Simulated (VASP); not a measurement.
# LuAs (Fm-3m) in VASP: a series of runs

LuAs is run at these levels: PBEsol; tasks: single point, relaxation of cell and atoms.

All numbers are computed with VASP 6.6.1; they aren't measurements. Logs are shortened: lines on timing, memory, paths and dates and some standing lists are left out, and cuts for length are marked.

## (1) The cell of the first run

It takes space group Fm-3m (No. 225, cubic). Conventional cell: a = 5.607 Å, b = 5.607 Å, c = 5.607 Å, α = 90.00°, β = 90.00°, γ = 90.00°. Lu (site symmetry m-3m) has 6 As at 2.80 Å within 3.7 Å. As (site symmetry m-3m) has 6 Lu at 2.80 Å within 3.7 Å.

## (2) Single point, PBEsol

The input, INCAR:

```
  PREC = Accurate
  ENCUT = 520
  EDIFF = 1E-6
  ISMEAR = 1
  SIGMA = 0.15
  LREAL = F
  LASPH = T
  NELM = 100
  ALGO = Normal
  ISIF = 2
  LWAVE = F
  LCHARG = T
  GGA = PS
  LELF = T
  LVHAR = T
  NBANDS = 22
```

The input, KPOINTS:

```
Automatic mesh
0
Gamma
  12 12 12
```

The input, POSCAR:

```
LuAs
1.0
    0.0000000000      2.8034810858      2.8034810858
    2.8034810858      0.0000000000      2.8034810858
    2.8034810858      2.8034810858      0.0000000000
Lu As
1 1
Direct
    0.5000000000      0.5000000000      0.5000000000
    0.0000000000      0.0000000000      0.0000000000
```

Potentials or basis: VASP PAW PBE potentials, release 64 (Lu, As).

Command:

```bash
$ cat potpaw_PBE.64/Lu/POTCAR potpaw_PBE.64/As/POTCAR > POTCAR
$ mpirun -np 1 vasp_std > vasp.out
```

OUTCAR:

```text
PREC = Accurate
   ENCUT = 520
   EDIFF = 1E-6
   ISMEAR = 1
   LREAL = F
   LASPH = T
   NELM = 100
   ISIF = 2
   GGA = PS

 ion  position               nearest neighbor table
   1  0.500  0.500  0.500-   2 2.80   2 2.80   2 2.80   2 2.80   2 2.80   2 2.80
   2  0.000  0.000  0.000-   1 2.80   1 2.80   1 2.80   1 2.80   1 2.80   1 2.80

  LATTYP: Found a face centered cubic cell.
 ALAT       =     5.6069621716

  Lattice vectors:

 A1 = (   0.0000000000,   2.8034810858,   2.8034810858)
 A2 = (   2.8034810858,   0.0000000000,   2.8034810858)
 A3 = (   2.8034810858,   2.8034810858,   0.0000000000)

Analysis of symmetry for initial positions (statically):
=====================================================================
 Subroutine PRICEL returns:
 Original cell was already a primitive cell.

 Routine SETGRP: Setting up the symmetry group for a
 face centered cubic supercell.

 Subroutine GETGRP returns: Found 48 space group operations
 (whereof 48 operations were pure point group operations)
 out of a pool of 48 trial point group operations.

The static configuration has the point symmetry O_h .

Analysis of symmetry for dynamics (positions and initial velocities):
=====================================================================
 Subroutine PRICEL returns:
 Original cell was already a primitive cell.

 Routine SETGRP: Setting up the symmetry group for a
 face centered cubic supercell.

 Subroutine GETGRP returns: Found 48 space group operations
 (whereof 48 operations were pure point group operations)
 out of a pool of 48 trial point group operations.

The dynamic configuration has the point symmetry O_h .

 Subroutine INISYM returns: Found 48 space group operations
 (whereof 48 operations are pure point group operations),
 and found     1 'primitive' translations

----------------------------------------------------------------------------------------

                                     Primitive cell

  volume of cell :      44.0680

  direct lattice vectors                    reciprocal lattice vectors
     0.000000000  2.803481086  2.803481086    -0.178349696  0.178349696  0.178349696
     2.803481086  0.000000000  2.803481086     0.178349696 -0.178349696  0.178349696
     2.803481086  2.803481086  0.000000000     0.178349696  0.178349696 -0.178349696

  length of vectors
     3.964720973  3.964720973  3.964720973     0.308910735  0.308910735  0.308910735

  position of ions in fractional coordinates (direct lattice)
     0.500000000  0.500000000  0.500000000
     0.000000000  0.000000000  0.000000000

  ion indices of the primitive-cell ions
   primitive index   ion index
                 1           1
                 2           2

----------------------------------------------------------------------------------------

 KPOINTS: Automatic mesh

Automatic generation of k-mesh.
 Grid dimensions read from file:
 generate k-points for:   12   12   12

 Generating k-lattice:

  Cartesian coordinates                     Fractional coordinates (reciprocal lattice)
    -0.014862475  0.014862475  0.014862475     0.083333333  0.000000000  0.000000000
     0.014862475 -0.014862475  0.014862475     0.000000000  0.083333333  0.000000000
     0.014862475  0.014862475 -0.014862475     0.000000000  0.000000000  0.083333333

  Length of vectors
     0.025742561  0.025742561  0.025742561

  Shift w.r.t. Gamma in fractional coordinates (k-lattice)
     0.000000000  0.000000000  0.000000000

 Subroutine IBZKPT returns following result:
 ===========================================

 Found     72 irreducible k-points:

 Following reciprocal coordinates:
            Coordinates               Weight
  0.000000  0.000000  0.000000      1.000000
  0.083333  0.000000  0.000000      8.000000
  0.166667  0.000000  0.000000      8.000000
  0.250000  0.000000  0.000000      8.000000
  0.333333  0.000000  0.000000      8.000000
  0.416667  0.000000  0.000000      8.000000
[... 16 lines left out ...]
  0.500000  0.166667  0.000000     24.000000
 -0.416667  0.166667  0.000000     24.000000
 [... further k-points ...]
   k-points           NKPTS =     72   k-points in BZ     NKDIM =     72   number of bands    NBANDS=     22
   number of dos      NEDOS =    301   number of ions     NIONS =      2
   total plane-waves  NPLWV =  27000
   dimension x,y,z NGX =    30 NGY =   30 NGZ =   30
   dimension x,y,z NGXF=    60 NGYF=   60 NGZF=   60
   ions per type =               1   1
   NGX,Y,Z   is equivalent  to a cutoff of  12.58, 12.58, 12.58 a.u.
   NGXF,Y,Z  is equivalent  to a cutoff of  25.16, 25.16, 25.16 a.u.
 SYSTEM =  unknown system
   PREC   = accura    normal or accurate (medium, high low for compatibility)
   ISTART =      0    job   : 0-new  1-cont  2-samecut
   ICHARG =      2    charge: 1-file 2-atom 10-const
   ISPIN  =      1    spin polarized calculation?
   LNONCOLLINEAR =      F non collinear calculations
   LSORBIT =      F    spin-orbit coupling
   LASPH  =      T    aspherical Exc in radial PAW
   ENCUT  =  520.0 eV  38.22 Ry    6.18 a.u.   7.37  7.37  7.37*2*pi/ulx,y,z
   NELM   =    100;   NELMIN=  2; NELMDL= -5     # of ELM steps
   EDIFF  = 0.1E-05   stopping-criterion for ELM
   LREAL  =      F    real-space projection
   EDIFFG = 0.1E-04   stopping-criterion for IOM
   NSW    =      0    number of steps for IOM
   IBRION =     -1    ionic relax: 0-MD 1-quasi-New 2-CG
   NFREE  =      0    steps in history (QN), initial steepest desc. (CG)
   ISIF   =      2    stress and relaxation
   ISYM   =      2    0-nonsym 1-usesym 2-fastsym
   POTIM  = 0.5000    time-step for ionic-motion
   TEBEG  =    0.0;   TEEND  =   0.0 temperature during run
   PSTRESS=    0.0 pullay stress
   NELECT =      30.0000    total number of electrons
   NUPDOWN=      -1.0000    fix difference up-down
   EMIN   =  10.00;   EMAX   =-10.00  energy-range for DOS
   EFERMI =   0.00;   METHOD = LEGACY
   ISMEAR =     1;   SIGMA  =   0.15  broadening in eV -4-tet -1-fermi 0-gaus
   EFERMI_NEDOS =   21; number of points for ismear=-14 and -15
   IALGO  =     38    algorithm
   IMIX   =      4    mixing-type and parameters
     AMIX     =   0.40;   BMIX     =  1.00
     AMIX_MAG =   1.60;   BMIX_MAG =  1.00
  volume/ion in A,a.u.               =      22.03       148.69
  Fermi-wavevector in a.u.,A,eV,Ry     =   1.440150  2.721488 28.218905  2.074031
  Thomas-Fermi vector in A             =   2.558926
   LORBIT       =      0    0 simple, 1 ext, 2 COOP (PROOUT), +10 PAW based schemes
   GGA     = PS    functional components
   LHFCALC =     F    Hartree Fock is set to
   AEXX    =    0.0000 exact exchange contribution
   IVDW    =     0    specifies the selected vdW correction
   LEPSILON=     F    determine dielectric tensor
   LRPA    =     F    only Hartree local field effects (RPA)
 non-spin polarized calculation
 Methfessel and Paxton  Order N= 1 SIGMA  =   0.15
  energy-cutoff  :      520.00
  volume of cell :       44.07
 maximum number of plane-waves:      1243
 NGX is ok and might be reduce to    30
   NGX = 15   NGY = 15   NGZ = 15

 number of electron      29.9999998 magnetization

 Free energy of the ion-electron system (eV)
  ---------------------------------------------------
  ext. energy  EPLUGINS =         0.00000000
  ---------------------------------------------------
  free energy    TOTEN  =       -12.98216055 eV

  energy without entropy =      -12.98251639  energy(sigma->0) =      -12.98227916

 E-fermi :   3.7866     XC(G=0): -11.0936

 val. band max:        3.7575091538   @ k =   0.5000   0.4167   0.0000
 cond. band min:       3.9157753142   @ k =   0.4167   0.3333   0.0000
 fundamental gap:      0.1582661603
 Fermi energy:         3.7865535300

 k-point     1 :       0.0000    0.0000    0.0000
  band No.  band energies     occupation
      1     -52.1277      2.00000
      2     -22.7708      2.00000
      3     -22.7708      2.00000
      4     -22.7708      2.00000
      5      -7.9374      2.00000
      6      -0.9343      2.00000
[... 14 lines left out ...]
     21       7.4614      0.00000
     22      11.8866      0.00000

 k-point     2 :       0.0833    0.0000    0.0000
  band No.  band energies     occupation
      1     -52.1274      2.00000
      2     -22.7819      2.00000
      3     -22.7716      2.00000
      4     -22.7716      2.00000
      5      -7.8441      2.00000
      6      -0.9378      2.00000
[... 14 lines left out ...]
     21       8.1122      0.00000
     22      12.2040      0.00000

 k-point     3 :       0.1667    0.0000    0.0000
  band No.  band energies     occupation
      1     -52.1266      2.00000
      2     -22.8124      2.00000
      3     -22.7741      2.00000
      4     -22.7741      2.00000
      5      -7.5754      2.00000
      6      -0.9484      2.00000
[... 14 lines left out ...]
     21       9.4309      0.00000
     22      12.9680      0.00000

 k-point     4 :       0.2500    0.0000    0.0000
  band No.  band energies     occupation
      1     -52.1255      2.00000
      2     -22.8536      2.00000
      3     -22.7774      2.00000
      4     -22.7774      2.00000
      5      -7.1662      2.00000
      6      -0.9682      2.00000
[... 14 lines left out ...]
     21      10.5272      0.00000
     22      13.1484      0.00000

 k-point     5 :       0.3333    0.0000    0.0000
  band No.  band energies     occupation
      1     -52.1244      2.00000
      2     -22.8942      2.00000
      3     -22.7807      2.00000
      4     -22.7807      2.00000
      5      -6.6852      2.00000
      6      -1.0153      2.00000
[... 417 lines left out ...]
 k-point    22 :       0.4167    0.1667    0.0000
  band No.  band energies     occupation
      1     -52.1234      2.00000
      2     -22.8970      2.00000
      3     -22.7997      2.00000
      4     -22.7961      2.00000
      5      -6.4895      2.00000
      6      -0.9735      2.00000
[... 14 lines left out ...]
     21      11.0501      0.00000
     22      13.0057      0.00000

 k-point    23 :       0.5000    0.1667    0.0000
  band No.  band energies     occupation
      1     -52.1229      2.00000
      2     -22.9149      2.00000
      3     -22.8073      2.00000
      4     -22.7944      2.00000
      5      -6.2049      2.00000
      6      -1.0207      2.00000
[... 14 lines left out ...]
     21      11.1643      0.00000
     22      12.9969      0.00000

 k-point    24 :      -0.4167    0.1667    0.0000
  band No.  band energies     occupation
      1     -52.1228      2.00000
      2     -22.9167      2.00000
      3     -22.8129      2.00000
      4     -22.7901      2.00000
      5      -6.1396      2.00000
      6      -1.0566      2.00000
[... 14 lines left out ...]
     21      11.1649      0.00000
     22      13.4510      0.00000

 [... further k-points ...]

------------------------ aborting loop because EDIFF is reached ----------------------------------------

  FORCE on cell =-STRESS in cart. coord.  units (eV):
  Direction    XX          YY          ZZ          XY          YZ          ZX
  --------------------------------------------------------------------------------------
  -------------------------------------------------------------------------------------
  Total        0.1693641      0.1693641      0.1693641     -0.0000000      0.0000000     -0.0000000
  in kB        6.1575655      6.1575655      6.1575655     -0.0000000      0.0000000     -0.0000000
  external PRESSURE =       6.1575655 kB  Pullay stress =       0.0000000 kB

 VOLUME and BASIS-vectors are now :
 -----------------------------------------------------------------------------
  energy-cutoff  :      520.00
  volume of cell :       44.07
      direct lattice vectors                 reciprocal lattice vectors
     0.000000000  2.803481086  2.803481086    -0.178349696  0.178349696  0.178349696
     2.803481086  0.000000000  2.803481086     0.178349696 -0.178349696  0.178349696
     2.803481086  2.803481086  0.000000000     0.178349696  0.178349696 -0.178349696

 POSITION                                       TOTAL-FORCE (eV/Angst)
 -----------------------------------------------------------------------------------
      2.80348      2.80348      2.80348         0.000000      0.000000     -0.000000
      0.00000      0.00000      0.00000        -0.000000      0.000000      0.000000
 -----------------------------------------------------------------------------------
    total drift:                                0.000000     -0.000000      0.000000

  FREE ENERGIE OF THE ION-ELECTRON SYSTEM (eV)
  ---------------------------------------------------
  free  energy   TOTEN  =       -12.9821605476 eV

  energy  without entropy=      -12.9825163878  energy(sigma->0) =      -12.98227916
```

It took 1.7 min on 1 thread of AMD EPYC 7R43 (Zen 3), shared host; peak memory 0.2 GiB.

Results:

```yaml
Free_energy: -12.9822 eV
Pressure: 0.6 GPa
Band_gap_on_the_k_mesh: zero (bands 15 and 16 overlap by 1.39 eV)
```

Levels at points of the mesh, in eV from the Fermi level:
| k point | band 13 | band 14 | band 15 | band 16 | band 17 | band 18 |
| --- | --- | --- | --- | --- | --- | --- |
| (0.00, 0.00, 0.00) | 0.75 | 0.75 | 0.75 | 1.49 | 1.49 | 1.49 |
| (0.50, 0.00, 0.00) | -4.62 | -2.17 | -2.17 | 3.83 | 4.29 | 4.29 |
| (0.50, 0.50, 0.00) | -3.33 | -0.80 | -0.80 | -0.64 | 3.05 | 3.69 |

Caveat: the PAW data sets were made with another functional, which shifts forces and pressure a little; spin-orbit coupling is left out, which moves the levels of the heavy elements.

[end of part 1 of 2]

The gap in the log of VASP goes by the Fermi energy; the results here count the filled bands.